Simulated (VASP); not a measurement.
# Hg4Pt in VASP: notebook

Runs on Hg4Pt. Level: PBEsol. Tasks: single point.

Program: VASP 6.6.1. These are calculated values, not measurements. Logs are shortened: lines on timing, memory, paths and dates and some standing lists are left out, and cuts for length are marked.

## Step 1: The cell of the first run

It takes space group Im-3m (No. 229, cubic). Conventional cell: a = 6.042 Å, b = 6.042 Å, c = 6.042 Å, α = 90.00°, β = 90.00°, γ = 90.00°. Within 3.5 Å of Hg (site symmetry -3m) lie 2 Pt at 2.62 Å and 6 Hg at 3.02 Å. Pt (site symmetry m-3m) has 8 Hg at 2.62 Å within 3.5 Å.

## Step 2: Single point, PBEsol (equal strain along all axes, cell held: -3.0 %)

INCAR

```
SYSTEM = Hg4Pt
PREC = Accurate
ENCUT = 520
EDIFF = 1E-6
ISMEAR = 0
SIGMA = 0.1
LREAL = .False.
LASPH = .True.
NELM = 60
ALGO = Fast
ISIF = 2
LWAVE = .False.
LCHARG = .True.
GGA = PS
LELF = .True.
LVHAR = .True.
NBANDS = 69
```

KPOINTS

```
Automatic mesh
0
Gamma
  6 6 6
  0 0 0
```

POSCAR

```
Hg4Pt
1.0
    6.0420170895      0.0000000000      0.0000000000
    0.0000000000      6.0420170895      0.0000000000
    0.0000000000      0.0000000000      6.0420170895
Hg Pt
8 2
Direct
    0.2500000000      0.2500000000      0.2500000000
    0.7500000000      0.2500000000      0.2500000000
    0.2500000000      0.2500000000      0.7500000000
    0.2500000000      0.7500000000      0.2500000000
    0.7500000000      0.7500000000      0.7500000000
    0.2500000000      0.7500000000      0.7500000000
    0.7500000000      0.7500000000      0.2500000000
    0.7500000000      0.2500000000      0.7500000000
    0.0000000000      0.0000000000      0.0000000000
    0.5000000000      0.5000000000      0.5000000000
```

Potentials or basis: VASP PAW PBE potentials, release 64 (Hg, Pt).

Launch:

```bash
$ cat potpaw_PBE.64/Hg/POTCAR potpaw_PBE.64/Pt/POTCAR > POTCAR
$ mpirun -np 1 vasp_std > vasp.out
```

OUTCAR:

```text
SYSTEM = Hg4Pt
   PREC = Accurate
   ENCUT = 520
   EDIFF = 1E-6
   ISMEAR = 0
   LREAL = .False.
   LASPH = .True.
   NELM = 60
   ISIF = 2
   GGA = PS

 ion  position               nearest neighbor table
   1  0.250  0.250  0.250-   9 2.62  10 2.62   4 3.02   2 3.02   3 3.02   3 3.02   4 3.02   2 3.02

   2  0.750  0.250  0.250-   9 2.62  10 2.62   8 3.02   1 3.02   7 3.02   8 3.02   7 3.02   1 3.02

   3  0.250  0.250  0.750-   9 2.62  10 2.62   8 3.02   1 3.02   6 3.02   1 3.02   6 3.02   8 3.02

   4  0.250  0.750  0.250-   9 2.62  10 2.62   7 3.02   1 3.02   6 3.02   6 3.02   1 3.02   7 3.02

   5  0.750  0.750  0.750-   9 2.62  10 2.62   8 3.02   6 3.02   7 3.02   7 3.02   8 3.02   6 3.02

   6  0.250  0.750  0.750-   9 2.62  10 2.62   5 3.02   3 3.02   4 3.02   4 3.02   3 3.02   5 3.02

   7  0.750  0.750  0.250-   9 2.62  10 2.62   5 3.02   2 3.02   4 3.02   5 3.02   2 3.02   4 3.02

   8  0.750  0.250  0.750-   9 2.62  10 2.62   5 3.02   2 3.02   3 3.02   2 3.02   5 3.02   3 3.02

   9  0.000  0.000  0.000-   1 2.62   2 2.62   3 2.62   4 2.62   5 2.62   6 2.62   7 2.62   8 2.62

  10  0.500  0.500  0.500-   1 2.62   2 2.62   3 2.62   4 2.62   5 2.62   6 2.62   7 2.62   8 2.62

  LATTYP: Found a simple cubic cell.
 ALAT       =     6.0420170895

  Lattice vectors:

 A1 = (   6.0420170895,   0.0000000000,   0.0000000000)
 A2 = (   0.0000000000,   6.0420170895,   0.0000000000)
 A3 = (   0.0000000000,   0.0000000000,   6.0420170895)

Analysis of symmetry for initial positions (statically):
=====================================================================
 Subroutine PRICEL returns following result:

  LATTYP: Found a body centered cubic cell.
 ALAT       =     6.0420170895

  Lattice vectors:

 A1 = (   3.0210085447,   3.0210085448,  -3.0210085447)
 A2 = (  -3.0210085447,   3.0210085447,   3.0210085447)
 A3 = (   3.0210085447,  -3.0210085447,   3.0210085448)

   2 primitive cells build up your supercell.

 Routine SETGRP: Setting up the symmetry group for a
 simple cubic supercell.

 Subroutine GETGRP returns: Found 48 space group operations
 (whereof 48 operations were pure point group operations)
 out of a pool of 48 trial point group operations.

The static configuration has the point symmetry O_h .

Analysis of symmetry for dynamics (positions and initial velocities):
=====================================================================
 Subroutine PRICEL returns following result:

  LATTYP: Found a body centered cubic cell.
 ALAT       =     6.0420170895

  Lattice vectors:

 A1 = (   3.0210085447,   3.0210085448,  -3.0210085447)
 A2 = (  -3.0210085447,   3.0210085447,   3.0210085447)
 A3 = (   3.0210085447,  -3.0210085447,   3.0210085448)

   2 primitive cells build up your supercell.

 Routine SETGRP: Setting up the symmetry group for a
 simple cubic supercell.

 Subroutine GETGRP returns: Found 48 space group operations
 (whereof 48 operations were pure point group operations)
 out of a pool of 48 trial point group operations.

The dynamic configuration has the point symmetry O_h .

 Subroutine INISYM returns: Found 48 space group operations
 (whereof 48 operations are pure point group operations),
 and found     2 'primitive' translations

----------------------------------------------------------------------------------------

                                     Primitive cell

  volume of cell :     110.2848

  direct lattice vectors                    reciprocal lattice vectors
     3.021008545  3.021008545 -3.021008545     0.165507642  0.165507642  0.000000000
    -3.021008545  3.021008545  3.021008545    -0.000000000  0.165507642  0.165507642
     3.021008545 -3.021008545  3.021008545     0.165507642  0.000000000  0.165507642

  length of vectors
     5.232540290  5.232540290  5.232540290     0.234063152  0.234063152  0.234063152

  position of ions in fractional coordinates (direct lattice)
     0.500000000  0.500000000  0.500000000
     1.000000000  0.500000000  1.000000000
     0.500000000  1.000000000  0.000000000
     0.000000000  1.000000000  0.500000000
     0.000000000  0.000000000  0.000000000

  ion indices of the primitive-cell ions
   primitive index   ion index
                 1           1
                 2           2
                 3           3
                 4           4
                 5           9

----------------------------------------------------------------------------------------

 KPOINTS: Automatic mesh

Automatic generation of k-mesh.
 Grid dimensions read from file:
 generate k-points for:    6    6    6

 Generating k-lattice:

  Cartesian coordinates                     Fractional coordinates (reciprocal lattice)
     0.027584607  0.000000000  0.000000000     0.166666667  0.000000000  0.000000000
     0.000000000  0.027584607  0.000000000     0.000000000  0.166666667  0.000000000
     0.000000000  0.000000000  0.027584607     0.000000000  0.000000000  0.166666667

  Length of vectors
     0.027584607  0.027584607  0.027584607

  Shift w.r.t. Gamma in fractional coordinates (k-lattice)
     0.000000000  0.000000000  0.000000000

 Subroutine IBZKPT returns following result:
 ===========================================

 Found     20 irreducible k-points:

 Following reciprocal coordinates:
            Coordinates               Weight
  0.000000  0.000000  0.000000      1.000000
  0.166667  0.000000  0.000000      6.000000
  0.333333  0.000000  0.000000      6.000000
  0.500000  0.000000  0.000000      3.000000
  0.166667  0.166667  0.000000     12.000000
  0.333333  0.166667  0.000000     24.000000
[... 12 lines left out ...]
  0.500000  0.500000  0.333333      6.000000
  0.500000  0.500000  0.500000      1.000000
   k-points           NKPTS =     20   k-points in BZ     NKDIM =     20   number of bands    NBANDS=     69
   number of dos      NEDOS =    301   number of ions     NIONS =     10
   total plane-waves  NPLWV = 110592
   dimension x,y,z NGX =    48 NGY =   48 NGZ =   48
   dimension x,y,z NGXF=    96 NGYF=   96 NGZF=   96
   ions per type =               8   2
   NGX,Y,Z   is equivalent  to a cutoff of  13.21, 13.21, 13.21 a.u.
   NGXF,Y,Z  is equivalent  to a cutoff of  26.41, 26.41, 26.41 a.u.
 SYSTEM =  Hg4Pt
   PREC   = accura    normal or accurate (medium, high low for compatibility)
   ISTART =      0    job   : 0-new  1-cont  2-samecut
   ICHARG =      2    charge: 1-file 2-atom 10-const
   ISPIN  =      1    spin polarized calculation?
   LNONCOLLINEAR =      F non collinear calculations
   LSORBIT =      F    spin-orbit coupling
   LASPH  =      T    aspherical Exc in radial PAW
   ENCUT  =  520.0 eV  38.22 Ry    6.18 a.u.  11.23 11.23 11.23*2*pi/ulx,y,z
   NELM   =     60;   NELMIN=  2; NELMDL= -5     # of ELM steps
   EDIFF  = 0.1E-05   stopping-criterion for ELM
   LREAL  =      F    real-space projection
   EDIFFG = 0.1E-04   stopping-criterion for IOM
   NSW    =      0    number of steps for IOM
   IBRION =     -1    ionic relax: 0-MD 1-quasi-New 2-CG
   NFREE  =      0    steps in history (QN), initial steepest desc. (CG)
   ISIF   =      2    stress and relaxation
   ISYM   =      2    0-nonsym 1-usesym 2-fastsym
   POTIM  = 0.5000    time-step for ionic-motion
   TEBEG  =    0.0;   TEEND  =   0.0 temperature during run
   PSTRESS=    0.0 pullay stress
   NELECT =     116.0000    total number of electrons
   NUPDOWN=      -1.0000    fix difference up-down
   EMIN   =  10.00;   EMAX   =-10.00  energy-range for DOS
   EFERMI =   0.00;   METHOD = LEGACY
   ISMEAR =     0;   SIGMA  =   0.10  broadening in eV -4-tet -1-fermi 0-gaus
   EFERMI_NEDOS =   21; number of points for ismear=-14 and -15
   IALGO  =     68    algorithm
   IMIX   =      4    mixing-type and parameters
     AMIX     =   0.40;   BMIX     =  1.00
     AMIX_MAG =   1.60;   BMIX_MAG =  1.00
  volume/ion in A,a.u.               =      22.06       148.85
  Fermi-wavevector in a.u.,A,eV,Ry     =   1.321434  2.497149 23.758335  1.746188
  Thomas-Fermi vector in A             =   2.451188
   LORBIT       =      0    0 simple, 1 ext, 2 COOP (PROOUT), +10 PAW based schemes
   GGA     = PS    functional components
   LHFCALC =     F    Hartree Fock is set to
   AEXX    =    0.0000 exact exchange contribution
   IVDW    =     0    specifies the selected vdW correction
   LEPSILON=     F    determine dielectric tensor
   LRPA    =     F    only Hartree local field effects (RPA)
 non-spin polarized calculation
 RMM-DIIS sequential band-by-band and
 Gauss-broadening in eV      SIGMA  =   0.10
  energy-cutoff  :      520.00
  volume of cell :      220.57
 maximum number of plane-waves:      6031
 NGX is ok and might be reduce to    48
   NGX = 23   NGY = 23   NGZ = 23

 number of electron     116.0000050 magnetization

 Free energy of the ion-electron system (eV)
  ---------------------------------------------------
  ext. energy  EPLUGINS =         0.00000000
  ---------------------------------------------------
  free energy    TOTEN  =       -18.94400426 eV

  energy without entropy =      -18.93811394  energy(sigma->0) =      -18.94105910

 E-fermi :   3.8186     XC(G=0): -11.1725

 val. band max:        3.7394329807   @ k =   0.0000   0.0000   0.0000
 cond. band min:       3.8470596654   @ k =   0.1667   0.0000   0.0000
 fundamental gap:      0.1076266847
 Fermi energy:         3.8186217548

 k-point     1 :       0.0000    0.0000    0.0000
  band No.  band energies     occupation
      1      -6.3500      2.00000
      2      -4.8893      2.00000
      3      -4.8893      2.00000
      4      -4.8189      2.00000
      5      -4.8189      2.00000
      6      -4.8189      2.00000
[... 61 lines left out ...]
     68       8.9705      0.00000
     69       9.3462      0.00000

 k-point     2 :       0.1667    0.0000    0.0000
  band No.  band energies     occupation
      1      -6.2278      2.00000
      2      -4.8468      2.00000
      3      -4.8121      2.00000
      4      -4.7897      2.00000
      5      -4.7897      2.00000
      6      -4.6929      2.00000
[... 61 lines left out ...]
     68       8.8871      0.00000
     69       8.8916      0.00000

 k-point     3 :       0.3333    0.0000    0.0000
  band No.  band energies     occupation
      1      -5.8872      2.00000
      2      -4.9280      2.00000
      3      -4.7338      2.00000
      4      -4.7091      2.00000
      5      -4.7091      2.00000
      6      -4.5906      2.00000
[... 1213 lines left out ...]
     68       9.1686      0.00000
     69       9.4486      0.00000

 k-point    20 :       0.5000    0.5000    0.5000
  band No.  band energies     occupation
      1      -4.8353      2.00000
      2      -4.8353      2.00000
      3      -4.0222      2.00000
      4      -4.0222      2.00000
      5      -4.0222      2.00000
      6      -4.0222      2.00000
[... 61 lines left out ...]
     68       9.7157      0.00000
     69       9.7157      0.00000

------------------------ aborting loop because EDIFF is reached ----------------------------------------

  FORCE on cell =-STRESS in cart. coord.  units (eV):
  Direction    XX          YY          ZZ          XY          YZ          ZX
  --------------------------------------------------------------------------------------
  -------------------------------------------------------------------------------------
  Total       14.6644420     14.6644420     14.6644420      0.0000000      0.0000000      0.0000000
  in kB      106.5197839    106.5197839    106.5197839      0.0000000      0.0000000      0.0000000
  external PRESSURE =     106.5197839 kB  Pullay stress =       0.0000000 kB

 VOLUME and BASIS-vectors are now :
 -----------------------------------------------------------------------------
  energy-cutoff  :      520.00
  volume of cell :      220.57
      direct lattice vectors                 reciprocal lattice vectors
     6.042017089  0.000000000  0.000000000     0.165507642  0.000000000  0.000000000
     0.000000000  6.042017089  0.000000000     0.000000000  0.165507642  0.000000000
     0.000000000  0.000000000  6.042017089     0.000000000  0.000000000  0.165507642

 POSITION                                       TOTAL-FORCE (eV/Angst)
 -----------------------------------------------------------------------------------
      1.51050      1.51050      1.51050        -0.000000      0.000000      0.000000
      4.53151      1.51050      1.51050        -0.000000     -0.000000      0.000000
      1.51050      1.51050      4.53151        -0.000000      0.000000     -0.000000
      1.51050      4.53151      1.51050         0.000000     -0.000000     -0.000000
      4.53151      4.53151      4.53151         0.000000      0.000000     -0.000000
      1.51050      4.53151      4.53151        -0.000000      0.000000      0.000000
      4.53151      4.53151      1.51050         0.000000     -0.000000     -0.000000
      4.53151      1.51050      4.53151         0.000000     -0.000000      0.000000
      0.00000      0.00000      0.00000        -0.000000     -0.000000     -0.000000
      3.02101      3.02101      3.02101         0.000000      0.000000     -0.000000
 -----------------------------------------------------------------------------------
    total drift:                               -0.000000     -0.000000     -0.000000

  FREE ENERGIE OF THE ION-ELECTRON SYSTEM (eV)
  ---------------------------------------------------
  free  energy   TOTEN  =       -18.9440042605 eV

  energy  without entropy=      -18.9381139408  energy(sigma->0) =      -18.94105910
```

It took 2.3 min on 1 thread of Intel Xeon 6975P-C (Granite Rapids), shared host; peak memory 0.45 GiB.

What came out:

| Property | Result |
| --- | --- |
| Free energy | -18.9440 eV |
| Pressure | 10.7 GPa |
| Band gap on the k mesh | zero (bands 58 and 59 overlap by 0.54 eV) |

Levels at points of the mesh, in eV from the Fermi level:
```tsv
k point	band 55	band 56	band 57	band 58	band 59	band 60	band 61	band 62
(0.00, 0.00, 0.00)	-2.20	-0.56	-0.56	-0.08	-0.08	-0.08	1.01	1.01
(0.50, 0.00, 0.00)	-2.22	-2.22	-1.73	-1.73	0.04	0.04	2.24	2.24
(0.50, 0.50, 0.00)	-2.30	-2.30	0.10	0.10	1.06	1.06	1.44	1.44
(0.50, 0.50, 0.50)	-2.17	-2.17	-2.17	-2.17	4.36	4.36	5.74	5.74
```

Caveat: the cell differs from its parent crystal (equal strain along all axes, cell held: -3.0 %); the cell stands under pressure; the PAW data sets were made with another functional, which shifts forces and pressure a little; spin-orbit coupling is left out, which moves the levels of the heavy elements.

(Part 1 of 3 ends here.)

The gap in the log of VASP goes by the Fermi energy; the results here count the filled bands.